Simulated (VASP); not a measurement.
A run of VASP 6.6.1:

The input INCAR:

```
PREC     = Accurate       # precision mode
ENCUT    = 500            # plane-wave cutoff, eV
EDIFF    = 1E-6           # SCF threshold, eV
ISMEAR   = 0              # smearing method
SIGMA    = 0.05           # smearing width, eV
LREAL    = F              # projectors in reciprocal space
LASPH    = T              # aspherical terms in the spheres
NELM     = 80             # most SCF steps
ALGO     = Fast           # electronic algorithm
ISIF     = 2              # what is computed and relaxed
LWAVE    = F              # write WAVECAR
LCHARG   = T              # write CHGCAR
GGA      = PS             # functional
LELF     = T              # ELF
```

The input KPOINTS:

```
regular mesh
0
Gamma
  7 5 5
```

POSCAR

```
GaPt3
3.9099
   -0.999994265838      0.000000000000      0.000000000000
    0.000000000000      0.999994265838      0.999994265838
    0.000000000000      0.999994265838     -0.999994265838
Ga Pt
2 6
Direct
    0.0166630000      0.9906480000      1.0039050000
    0.9890440000      0.5068650000      0.5010380000
    0.0172640000      0.5104920000      0.0218730000
    0.9812540000      0.9897980000      0.4752200000
    0.5075920000      0.2893870000      0.2573850000
    0.4928810000      0.7085600000      0.7461730000
    0.5255400000      0.2065260000      0.7643440000
    0.4738550000      0.7976820000      0.2315780000
```

Potentials or basis: VASP PAW PBE potentials, release 64 (Ga, Pt).

Launch:

```console
$ cat potpaw_PBE.64/Ga/POTCAR potpaw_PBE.64/Pt/POTCAR > POTCAR
$ mpirun -np 1 vasp_std > vasp.out
```

Hardware: 1 thread of Intel(R) Xeon(R) Platinum 8259CL CPU @ 2.50GHz (Skylake/Cascade Lake), with other jobs on the host.

Q: How long does it take, and how much memory?

A: Run time: 7.3 min on 1 thread of Intel(R) Xeon(R) Platinum 8259CL CPU @ 2.50GHz (Skylake/Cascade Lake), on a shared host, peak memory 0.43 GiB. Counts: scf iterations 16, k points 88.
